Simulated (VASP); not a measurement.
# A VASP study of EuCd2Sb2 (r2SCAN + rVV10 + U): structure first, properties next, part 9 of 11

How well does r2SCAN + rVV10 + U reproduce what experiment finds for EuCd2Sb2? The cell is relaxed first, and properties follow on it. The start is a computed cell from the Materials Project.

VASP 6.6.1, plane waves and PAW; the level of theory is named at each step.

Still holding for the runs below: The cell holds one magnetic atom, so no antiferromagnetic order fits into it. Experiment finds antiferromagnetic order in this phase (below 7.4 K, arxiv:1806.00559), so this ferromagnetic run describes another state. The gap is under twice the smearing width, so the edge states are partly filled and the run can't tell a small gap from a semimetal.

So far, gap on the k-mesh (eV): step 2 (full relaxation (r2SCAN + rVV10 + U)) 0.202; step 3 (single point with fields (r2SCAN + rVV10 + U)) 0.202; step 5 (total and projected DOS (r2SCAN + rVV10 + U)) 0.202; step 7 (volume scan with r2SCAN + rVV10 + U) 0.253.

## Step 8: Volume scan with r2SCAN + rVV10 + U (run 2)

Level of this step: r2SCAN with rVV10, DFT+U (Eu f 6 eV), spin-polarised from a ferromagnetic start; plane waves and PAW (Eu, Cd, Sb) (VASP).

Contents of INCAR:

```
SYSTEM = EuCd2Sb2
PREC = Accurate
ENCUT = 450
EDIFF = 1E-06
NELM = 150
ISMEAR = 1
SIGMA = 0.2
LREAL = .FALSE.
ALGO = Normal
METAGGA = R2SCAN
LUSE_VDW = .TRUE.
IVDW_NL = 2
BPARAM = 11.95
CPARAM = 0.0093
LASPH = .TRUE.
NBANDS = 34
ISPIN = 2
MAGMOM = 6.668 -0.009 -0.009 -0.026 -0.026
LDAU = .TRUE.
LDAUTYPE = 2
LDAUL = 3 -1 -1
LDAUU = 6 0 0
LDAUJ = 0 0 0
LDAUPRINT = 1
LMAXMIX = 6
AMIX = 0.2
BMIX = 1E-04
AMIX_MAG = 0.8
BMIX_MAG = 1E-04
LORBIT = 11
LWAVE = .FALSE.
LCHARG = .FALSE.
KPAR = 4
ISIF = 2
```

Contents of POSCAR:

```
EuCd2Sb2
1.0
    4.6554337361      0.0000000000      0.0000000000
   -2.3277168680      4.0317238811      0.0000000000
    0.0000000000      0.0000000000      7.6185065521
Eu Cd Sb
1 2 2
Direct
    0.0000000000      0.0000000000      0.0000000000
    0.6666666700      0.3333333300      0.3670511780
    0.3333333300      0.6666666700      0.6329488220
    0.6666666700      0.3333333300      0.7531574758
    0.3333333300      0.6666666700      0.2468425242
```

Contents of KPOINTS:

```
Automatic mesh
0
Gamma
6 6 3
0 0 0
```

The projector-augmented-wave data sets are Eu, Cd and Sb (PBE family, release 64).

On the command line:

```
> mpirun -np 4 vasp_std
```

The log of the run:

```text
[... set-up lines as in an earlier step ...]
 entering main loop
       N       E                     dE             d eps       ncg     rms          rms(c)
Total rVV10 correction in eV:      1.5774777    65.9557333
Total rVV10 correction in eV:      1.5774777    65.9557333
Total rVV10 correction in eV:      1.5774777    65.9557333
Total rVV10 correction in eV:      1.5774777    65.9557333
DAV:   1     0.251209770868E+03    0.25121E+03   -0.19767E+04  3296   0.425E+03
DAV:   2    -0.845378368908E+02   -0.33575E+03   -0.30329E+03  3294   0.517E+02
DAV:   3    -0.133291196159E+03   -0.48753E+02   -0.47667E+02  3410   0.170E+02
DAV:   4    -0.137987371911E+03   -0.46962E+01   -0.46608E+01  4340   0.435E+01
DAV:   5    -0.138423472338E+03   -0.43610E+00   -0.43469E+00  4354   0.120E+01    0.786E+01
Total rVV10 correction in eV:      1.5777380    65.9557323
Total rVV10 correction in eV:      1.5777380    65.9557323
Total rVV10 correction in eV:      1.5777380    65.9557323
Total rVV10 correction in eV:      1.5777380    65.9557323
DAV:   6    -0.131844735411E+03    0.65787E+01   -0.15770E+01  3514   0.630E+01    0.422E+01
Total rVV10 correction in eV:      1.5848074    65.9557323
Total rVV10 correction in eV:      1.5848074    65.9557323
Total rVV10 correction in eV:      1.5848074    65.9557323
Total rVV10 correction in eV:      1.5848074    65.9557323
DAV:   7    -0.132164536972E+03   -0.31980E+00   -0.31160E+00  3984   0.244E+01    0.247E+01
Total rVV10 correction in eV:      1.5935916    65.9557323
Total rVV10 correction in eV:      1.5935916    65.9557323
Total rVV10 correction in eV:      1.5935916    65.9557323
Total rVV10 correction in eV:      1.5935916    65.9557323
DAV:   8    -0.132170923018E+03   -0.63860E-02   -0.55577E-01  4384   0.118E+01    0.140E+01
Total rVV10 correction in eV:      1.6028678    65.9557323
Total rVV10 correction in eV:      1.6028678    65.9557323
Total rVV10 correction in eV:      1.6028678    65.9557323
Total rVV10 correction in eV:      1.6028678    65.9557323
DAV:   9    -0.132133930148E+03    0.36993E-01   -0.29526E-01  3904   0.115E+01    0.873E+00
Total rVV10 correction in eV:      1.6166069    65.9557323
Total rVV10 correction in eV:      1.6166069    65.9557323
Total rVV10 correction in eV:      1.6166069    65.9557323
Total rVV10 correction in eV:      1.6166069    65.9557323
DAV:  10    -0.132161373671E+03   -0.27444E-01   -0.29350E-01  3752   0.991E+00    0.688E+00
Total rVV10 correction in eV:      1.6163376    65.9557323
Total rVV10 correction in eV:      1.6163376    65.9557323
Total rVV10 correction in eV:      1.6163376    65.9557323
Total rVV10 correction in eV:      1.6163376    65.9557323
DAV:  11    -0.132151702443E+03    0.96712E-02   -0.74936E-02  3792   0.524E+00    0.177E+00
Total rVV10 correction in eV:      1.6158126    65.9557323
Total rVV10 correction in eV:      1.6158126    65.9557323
Total rVV10 correction in eV:      1.6158126    65.9557323
Total rVV10 correction in eV:      1.6158126    65.9557323
DAV:  12    -0.132151248592E+03    0.45385E-03   -0.96887E-03  4392   0.156E+00    0.115E+00
Total rVV10 correction in eV:      1.6149679    65.9557323
Total rVV10 correction in eV:      1.6149679    65.9557323
Total rVV10 correction in eV:      1.6149679    65.9557323
Total rVV10 correction in eV:      1.6149679    65.9557323
DAV:  13    -0.132150594700E+03    0.65389E-03   -0.44680E-03  3616   0.148E+00    0.143E+00
Total rVV10 correction in eV:      1.6150573    65.9557323
Total rVV10 correction in eV:      1.6150573    65.9557323
Total rVV10 correction in eV:      1.6150573    65.9557323
Total rVV10 correction in eV:      1.6150573    65.9557323
DAV:  14    -0.132150799027E+03   -0.20433E-03   -0.18132E-03  4224   0.436E-01    0.488E-01
Total rVV10 correction in eV:      1.6146229    65.9557323
Total rVV10 correction in eV:      1.6146229    65.9557323
Total rVV10 correction in eV:      1.6146229    65.9557323
Total rVV10 correction in eV:      1.6146229    65.9557323
DAV:  15    -0.132150718371E+03    0.80656E-04   -0.66672E-04  3328   0.207E-01    0.346E-01
Total rVV10 correction in eV:      1.6144496    65.9557323
Total rVV10 correction in eV:      1.6144496    65.9557323
Total rVV10 correction in eV:      1.6144496    65.9557323
Total rVV10 correction in eV:      1.6144496    65.9557323
DAV:  16    -0.132150721884E+03   -0.35128E-05   -0.73840E-05  3912   0.612E-02    0.232E-01
Total rVV10 correction in eV:      1.6144783    65.9557323
Total rVV10 correction in eV:      1.6144783    65.9557323
Total rVV10 correction in eV:      1.6144783    65.9557323
Total rVV10 correction in eV:      1.6144783    65.9557323
DAV:  17    -0.132150720725E+03    0.11593E-05   -0.17380E-05  3448   0.658E-02    0.619E-02
Total rVV10 correction in eV:      1.6145277    65.9557323
Total rVV10 correction in eV:      1.6145277    65.9557323
Total rVV10 correction in eV:      1.6145277    65.9557323
Total rVV10 correction in eV:      1.6145277    65.9557323
DAV:  18    -0.132150719595E+03    0.11296E-05   -0.47299E-06  3200   0.264E-02    0.280E-02
Total rVV10 correction in eV:      1.6145219    65.9557323
Total rVV10 correction in eV:      1.6145219    65.9557323
Total rVV10 correction in eV:      1.6145219    65.9557323
Total rVV10 correction in eV:      1.6145219    65.9557323
DAV:  19    -0.132150719807E+03   -0.21169E-06   -0.26898E-06  2120   0.423E-02
Total rVV10 correction in eV:      1.6145152    65.9557323
Total rVV10 correction in eV:      1.6145152    65.9557323
Total rVV10 correction in eV:      1.6145152    65.9557323
Total rVV10 correction in eV:      1.6145152    65.9557323
Total rVV10 correction in eV:      1.6145297    65.9557323
Total rVV10 correction in eV:      1.6145297    65.9557323
Total rVV10 correction in eV:      1.6145297    65.9557323
Total rVV10 correction in eV:      1.6145297    65.9557323
   1 F= -.13215072E+03 E0= -.13215097E+03  d E =0.754813E-03  mag=     6.9995
```

Run time: 2.3 min. Hardware: 4 MPI ranks of Intel Xeon 6975P-C (Granite Rapids), shared host; peak memory 2.3 GiB.

OUTCAR, selected parts (step 8):

```text
   ENCUT  =  450.0 eV  33.07 Ry    5.75 a.u.   8.05  8.05 13.18*2*pi/ulx,y,z

   NELECT =      51.0000    total number of electrons

atom =   1  type =  1  l = 3

 onsite density matrix

spin component  1

  0.9776  0.0000  0.0000 -0.0012 -0.0000 -0.0000 -0.0000
  0.0000  0.9778 -0.0000 -0.0000  0.0014 -0.0000  0.0000
  0.0000 -0.0000  0.9779  0.0000  0.0000  0.0014  0.0000
 -0.0012 -0.0000  0.0000  0.9792 -0.0000  0.0000 -0.0000
 -0.0000  0.0014  0.0000 -0.0000  0.9779  0.0000  0.0000
 -0.0000 -0.0000  0.0014  0.0000  0.0000  0.9778  0.0000
 -0.0000  0.0000  0.0000 -0.0000  0.0000  0.0000  0.9794

spin component  2

  0.0009 -0.0000  0.0000  0.0007 -0.0000  0.0000  0.0000
 -0.0000  0.0015  0.0000 -0.0000 -0.0002  0.0000 -0.0000
  0.0000  0.0000  0.0006  0.0000  0.0000 -0.0002  0.0000
  0.0007 -0.0000  0.0000  0.0007 -0.0000  0.0000  0.0000
 -0.0000 -0.0002  0.0000 -0.0000  0.0006 -0.0000  0.0000
  0.0000  0.0000 -0.0002  0.0000 -0.0000  0.0015 -0.0000
  0.0000 -0.0000  0.0000  0.0000  0.0000 -0.0000  0.0005

 occupancies and eigenvectors

  o =  0.0001  v =  0.0000  0.0000  0.0000  0.0000  0.0000  0.0000  0.0000 -0.6562  0.0000  0.0000  0.7546 -0.0000 -0.0000 -0.0000      0.0000  0.0000  0.0000  0.0000  0.0000  0.0000  0.0000  0.0000  0.0000  0.0000  0.0000  0.0000  0.0000  0.0000
  o =  0.0005  v =  0.0000  0.0000  0.0000  0.0000  0.0000  0.0000  0.0000 -0.0000 -0.0000 -0.0000  0.0000 -0.0000 -0.0000  1.0000      0.0000  0.0000  0.0000  0.0000  0.0000  0.0000  0.0000  0.0000  0.0000  0.0000  0.0000  0.0000  0.0000  0.0000
  o =  0.0006  v =  0.0000  0.0000  0.0000  0.0000  0.0000  0.0000  0.0000 -0.0000 -0.1776  0.6699 -0.0000 -0.7006  0.1698  0.0000      0.0000  0.0000  0.0000  0.0000  0.0000  0.0000  0.0000  0.0000  0.0000  0.0000  0.0000  0.0000  0.0000  0.0000
  o =  0.0006  v =  0.0000  0.0000  0.0000  0.0000  0.0000  0.0000  0.0000 -0.0000 -0.1698 -0.7006 -0.0000 -0.6699 -0.1776 -0.0000      0.0000  0.0000  0.0000  0.0000  0.0000  0.0000  0.0000  0.0000  0.0000  0.0000  0.0000  0.0000  0.0000  0.0000
  o =  0.0015  v =  0.0000  0.0000  0.0000  0.0000  0.0000  0.0000  0.0000 -0.0000 -0.6110 -0.1907 -0.0000  0.1549  0.7525 -0.0000      0.0000  0.0000  0.0000  0.0000  0.0000  0.0000  0.0000  0.0000  0.0000  0.0000  0.0000  0.0000  0.0000  0.0000
  o =  0.0015  v =  0.0000  0.0000  0.0000  0.0000  0.0000  0.0000  0.0000 -0.0000 -0.7525  0.1549 -0.0000  0.1907 -0.6110  0.0000      0.0000  0.0000  0.0000  0.0000  0.0000  0.0000  0.0000  0.0000  0.0000  0.0000  0.0000  0.0000  0.0000  0.0000
  o =  0.0015  v =  0.0000  0.0000  0.0000  0.0000  0.0000  0.0000  0.0000  0.7546 -0.0000 -0.0000  0.6562  0.0000  0.0000  0.0000      0.0000  0.0000  0.0000  0.0000  0.0000  0.0000  0.0000  0.0000  0.0000  0.0000  0.0000  0.0000  0.0000  0.0000
  o =  0.9765  v =  0.0000 -0.5247 -0.4752 -0.0000  0.4976  0.5012  0.0000  0.0000  0.0000  0.0000  0.0000  0.0000  0.0000  0.0000      0.0000  0.0000  0.0000  0.0000  0.0000  0.0000  0.0000  0.0000  0.0000  0.0000  0.0000  0.0000  0.0000  0.0000
  o =  0.9765  v = -0.0000  0.5012 -0.4976  0.0000 -0.4752  0.5247  0.0000  0.0000  0.0000  0.0000  0.0000  0.0000  0.0000  0.0000      0.0000  0.0000  0.0000  0.0000  0.0000  0.0000  0.0000  0.0000  0.0000  0.0000  0.0000  0.0000  0.0000  0.0000
  o =  0.9770  v =  0.8867  0.0000 -0.0000  0.4624  0.0000 -0.0000  0.0000  0.0000  0.0000  0.0000  0.0000  0.0000  0.0000  0.0000      0.0000  0.0000  0.0000  0.0000  0.0000  0.0000  0.0000  0.0000  0.0000  0.0000  0.0000  0.0000  0.0000  0.0000
  o =  0.9793  v = -0.0000  0.4976 -0.5012  0.0000  0.5248 -0.4752  0.0000  0.0000  0.0000  0.0000  0.0000  0.0000  0.0000  0.0000      0.0000  0.0000  0.0000  0.0000  0.0000  0.0000  0.0000  0.0000  0.0000  0.0000  0.0000  0.0000  0.0000  0.0000
  o =  0.9793  v = -0.0000  0.4752  0.5248  0.0000  0.5012  0.4976 -0.0000  0.0000  0.0000  0.0000  0.0000  0.0000  0.0000  0.0000      0.0000  0.0000  0.0000  0.0000  0.0000  0.0000  0.0000  0.0000  0.0000  0.0000  0.0000  0.0000  0.0000  0.0000
  o =  0.9794  v =  0.0000 -0.0000 -0.0000 -0.0000 -0.0000 -0.0000 -1.0000  0.0000  0.0000  0.0000  0.0000  0.0000  0.0000  0.0000      0.0000  0.0000  0.0000  0.0000  0.0000  0.0000  0.0000  0.0000  0.0000  0.0000  0.0000  0.0000  0.0000  0.0000
  o =  0.9798  v = -0.4624 -0.0000  0.0000  0.8867 -0.0000  0.0000 -0.0000  0.0000  0.0000  0.0000  0.0000  0.0000  0.0000  0.0000      0.0000  0.0000  0.0000  0.0000  0.0000  0.0000  0.0000  0.0000  0.0000  0.0000  0.0000  0.0000  0.0000  0.0000

 E-fermi :   4.5222

 spin component 1
 k-point     1 :       0.0000    0.0000    0.0000
  band No.  band energies     occupation
    ...
     25       2.6201      1.00000
     26       2.6499      1.00000
     27       4.3311      1.01984
     28       4.3959      0.93353
     29       4.3959      0.93353
     30       4.7302     -0.02881
     31       5.4079     -0.00000
     32       5.9917     -0.00000
     33       6.2787     -0.00000
     34       6.2787     -0.00000

 k-point     2 :       0.1667    0.0000    0.0000
  band No.  band energies     occupation
    ...
     25       2.6214      1.00000
     26       2.7253      1.00000
     27       2.9295      1.00000
     28       3.7469      1.00000
     29       3.8364      1.00001
     30       5.4468     -0.00000
     31       5.8151     -0.00000
     32       6.4933     -0.00000
     33       7.0587     -0.00000
     34       7.1781     -0.00000

  Total        1.9554022      1.9554022      1.8233025      0.0000000     -0.0000000     -0.0000000
  in kB       21.9091692     21.9091692     20.4290674      0.0000000     -0.0000000     -0.0000000
  external PRESSURE =      21.4158019 kB  Pullay stress =       0.0000000 kB

 POSITION                                       TOTAL-FORCE (eV/Angst)
 -----------------------------------------------------------------------------------
      0.00000      0.00000      0.00000        -0.000000      0.000000      0.000000
      2.32772      1.34391      2.79638         0.000000      0.000000     -0.001721
     -0.00000      2.68782      4.82212        -0.000000     -0.000000      0.001721
      2.32772      1.34391      5.73794        -0.000000      0.000000      0.144601
     -0.00000      2.68782      1.88057         0.000000      0.000000     -0.144601
 -----------------------------------------------------------------------------------
    total drift:                                0.000000     -0.000000      0.000000

  FREE ENERGIE OF THE ION-ELECTRON SYSTEM (eV)
  ---------------------------------------------------
  free  energy   TOTEN  =      -132.1507198069 eV

  energy  without entropy=     -132.1514746201  energy(sigma->0) =     -132.15097141

 magnetization (x)
# of ion       s       p       d       f       tot
--------------------------------------------------
    1       -0.025  -0.194   0.051   6.834   6.667
    2       -0.003  -0.005  -0.001   0.000  -0.009
    3       -0.003  -0.005  -0.001   0.000  -0.009
    4       -0.006  -0.021   0.001   0.000  -0.026
    5       -0.006  -0.021   0.001   0.000  -0.026
--------------------------------------------------
tot         -0.043  -0.246   0.052   6.834   6.597

[... 3 parts as in an earlier step ...]

[... 18 further parts left out ...]
```

Numbers from this step:

* free energy (TOTEN): -132.1507 eV
* energy at zero smearing: -132.1510 eV
* Fermi energy: 4.522 eV
* pressure: 2.142 GPa
* moment of the cell, from the last line of the log: 7.000 μB
* conduction bottom at k: 0, 0, 0.3333
* gap on the k-mesh: 0.2556 eV
* least direct gap on the k-mesh: 0.3343 eV

Force by atom:

```csv
atom,x (eV/Å),y (eV/Å),z (eV/Å),size
Eu1,0.000,0.000,0.000,0.000
Cd2,0.000,0.000,-0.002,0.002
Cd3,0.000,0.000,0.002,0.002
Sb4,0.000,0.000,0.145,0.145
Sb5,0.000,0.000,-0.145,0.145
```

The pressure falls from 3.42 to 2.14 GPa.

The run ends at a pressure of 2.14 GPa, with forces up to 0.14 eV/Å.

## Step 9: Volume scan with r2SCAN + rVV10 + U (run 3)

INCAR is that of step 8.

Edit POSCAR of step 8 so:

```diff
@@ -2,5 +2,5 @@
 1.0
-    4.6554337361      0.0000000000      0.0000000000
-   -2.3277168680      4.0317238811      0.0000000000
-    0.0000000000      0.0000000000      7.6185065521
+    4.6875411903      0.0000000000      0.0000000000
+   -2.3437705951      4.0595297520      0.0000000000
+    0.0000000000      0.0000000000      7.6710496369
 Eu Cd Sb
```

KPOINTS is that of step 8.

On the command line:

```
> mpirun -np 4 vasp_std
```

The log of the run:

```text
[... set-up lines as in an earlier step ...]
 entering main loop
       N       E                     dE             d eps       ncg     rms          rms(c)
Total rVV10 correction in eV:      1.5920151    65.9557333
Total rVV10 correction in eV:      1.5920151    65.9557333
Total rVV10 correction in eV:      1.5920151    65.9557333
Total rVV10 correction in eV:      1.5920151    65.9557333
DAV:   1     0.255713674293E+03    0.25571E+03   -0.19684E+04  3236   0.412E+03
DAV:   2    -0.828789614953E+02   -0.33859E+03   -0.30552E+03  3262   0.509E+02
DAV:   3    -0.133199223394E+03   -0.50320E+02   -0.48994E+02  3426   0.173E+02
DAV:   4    -0.137955241376E+03   -0.47560E+01   -0.47160E+01  4318   0.440E+01
DAV:   5    -0.138409041226E+03   -0.45380E+00   -0.45254E+00  4434   0.122E+01    0.784E+01
Total rVV10 correction in eV:      1.5925408    65.9557338
Total rVV10 correction in eV:      1.5925408    65.9557338
Total rVV10 correction in eV:      1.5925408    65.9557338
Total rVV10 correction in eV:      1.5925408    65.9557338
[...]
Total rVV10 correction in eV:      1.6294745    65.9557339
DAV:  17    -0.132182939404E+03    0.64969E-06   -0.16375E-05  3494   0.645E-02    0.113E-01
Total rVV10 correction in eV:      1.6295047    65.9557339
Total rVV10 correction in eV:      1.6295047    65.9557339
Total rVV10 correction in eV:      1.6295047    65.9557339
Total rVV10 correction in eV:      1.6295047    65.9557339
DAV:  18    -0.132182938274E+03    0.11297E-05   -0.48307E-06  3184   0.173E-02    0.206E-02
Total rVV10 correction in eV:      1.6295124    65.9557339
Total rVV10 correction in eV:      1.6295124    65.9557339
Total rVV10 correction in eV:      1.6295124    65.9557339
Total rVV10 correction in eV:      1.6295124    65.9557339
DAV:  19    -0.132182938747E+03   -0.47225E-06   -0.23966E-06  2292   0.378E-02
Total rVV10 correction in eV:      1.6295052    65.9557339
Total rVV10 correction in eV:      1.6295052    65.9557339
Total rVV10 correction in eV:      1.6295052    65.9557339
Total rVV10 correction in eV:      1.6295052    65.9557339
Total rVV10 correction in eV:      1.6295181    65.9557339
Total rVV10 correction in eV:      1.6295181    65.9557339
Total rVV10 correction in eV:      1.6295181    65.9557339
Total rVV10 correction in eV:      1.6295181    65.9557339
   1 F= -.13218294E+03 E0= -.13218314E+03  d E =0.615410E-03  mag=     6.9980
```

The job ended after 2.3 min (4 MPI ranks; peak memory 2.3 GiB; 9.1 min of CPU time).

Parts of OUTCAR (step 9):

```text
  Total        0.9226005      0.9226005      0.8675074      0.0000000      0.0000000      0.0000000
  in kB       10.1262504     10.1262504      9.5215609      0.0000000      0.0000000      0.0000000
  external PRESSURE =       9.9246872 kB  Pullay stress =       0.0000000 kB

 POSITION                                       TOTAL-FORCE (eV/Angst)
 -----------------------------------------------------------------------------------
      0.00000      0.00000      0.00000         0.000000      0.000000      0.000000
      2.34377      1.35318      2.81567        -0.000000     -0.000000      0.000981
     -0.00000      2.70635      4.85538         0.000000      0.000000     -0.000981
      2.34377      1.35318      5.77751         0.000000     -0.000000      0.071521
     -0.00000      2.70635      1.89354         0.000000      0.000000     -0.071521
 -----------------------------------------------------------------------------------
    total drift:                                0.000000     -0.000000      0.000000

  FREE ENERGIE OF THE ION-ELECTRON SYSTEM (eV)
  ---------------------------------------------------
  free  energy   TOTEN  =      -132.1829387466 eV

  energy  without entropy=     -132.1835541567  energy(sigma->0) =     -132.18314388

 magnetization (x)
# of ion       s       p       d       f       tot
--------------------------------------------------
    1       -0.025  -0.195   0.050   6.837   6.667
    2       -0.003  -0.005  -0.001   0.000  -0.009
    3       -0.003  -0.005  -0.001   0.000  -0.009
    4       -0.006  -0.021   0.001   0.000  -0.026
    5       -0.006  -0.021   0.001   0.000  -0.026
--------------------------------------------------
tot         -0.043  -0.247   0.050   6.837   6.598

[... 1 part as in an earlier step ...]

[... 2 further parts left out ...]
[key lines of the parts left out:]
E-fermi :   4.3093
```

The pressure falls from 2.14 to 0.99 GPa.

The run ends at a pressure of 0.99 GPa, with forces up to 0.072 eV/Å.

(Continued in part 10 of 11.)

[Lines on the potential files, build, host, timing and source positions are cut from VASP's logs without a mark.]

[Logs are printed without paths, hosts, clocks, repeated set-up lines and the standing remarks that a program may print on its own settings, such as how far it seeks lower states.]

[Hosts, paths, dates, database ids (printed as entryN), source tags and the programs' standing remarks are cut or masked in the printed files.]

[A measured line is paired with the nearest computed mode of its activity, which favours agreement.]

[In band tables of VASP the shares of atoms and orbitals are scaled to a sum of 1 inside the atoms' spheres.]
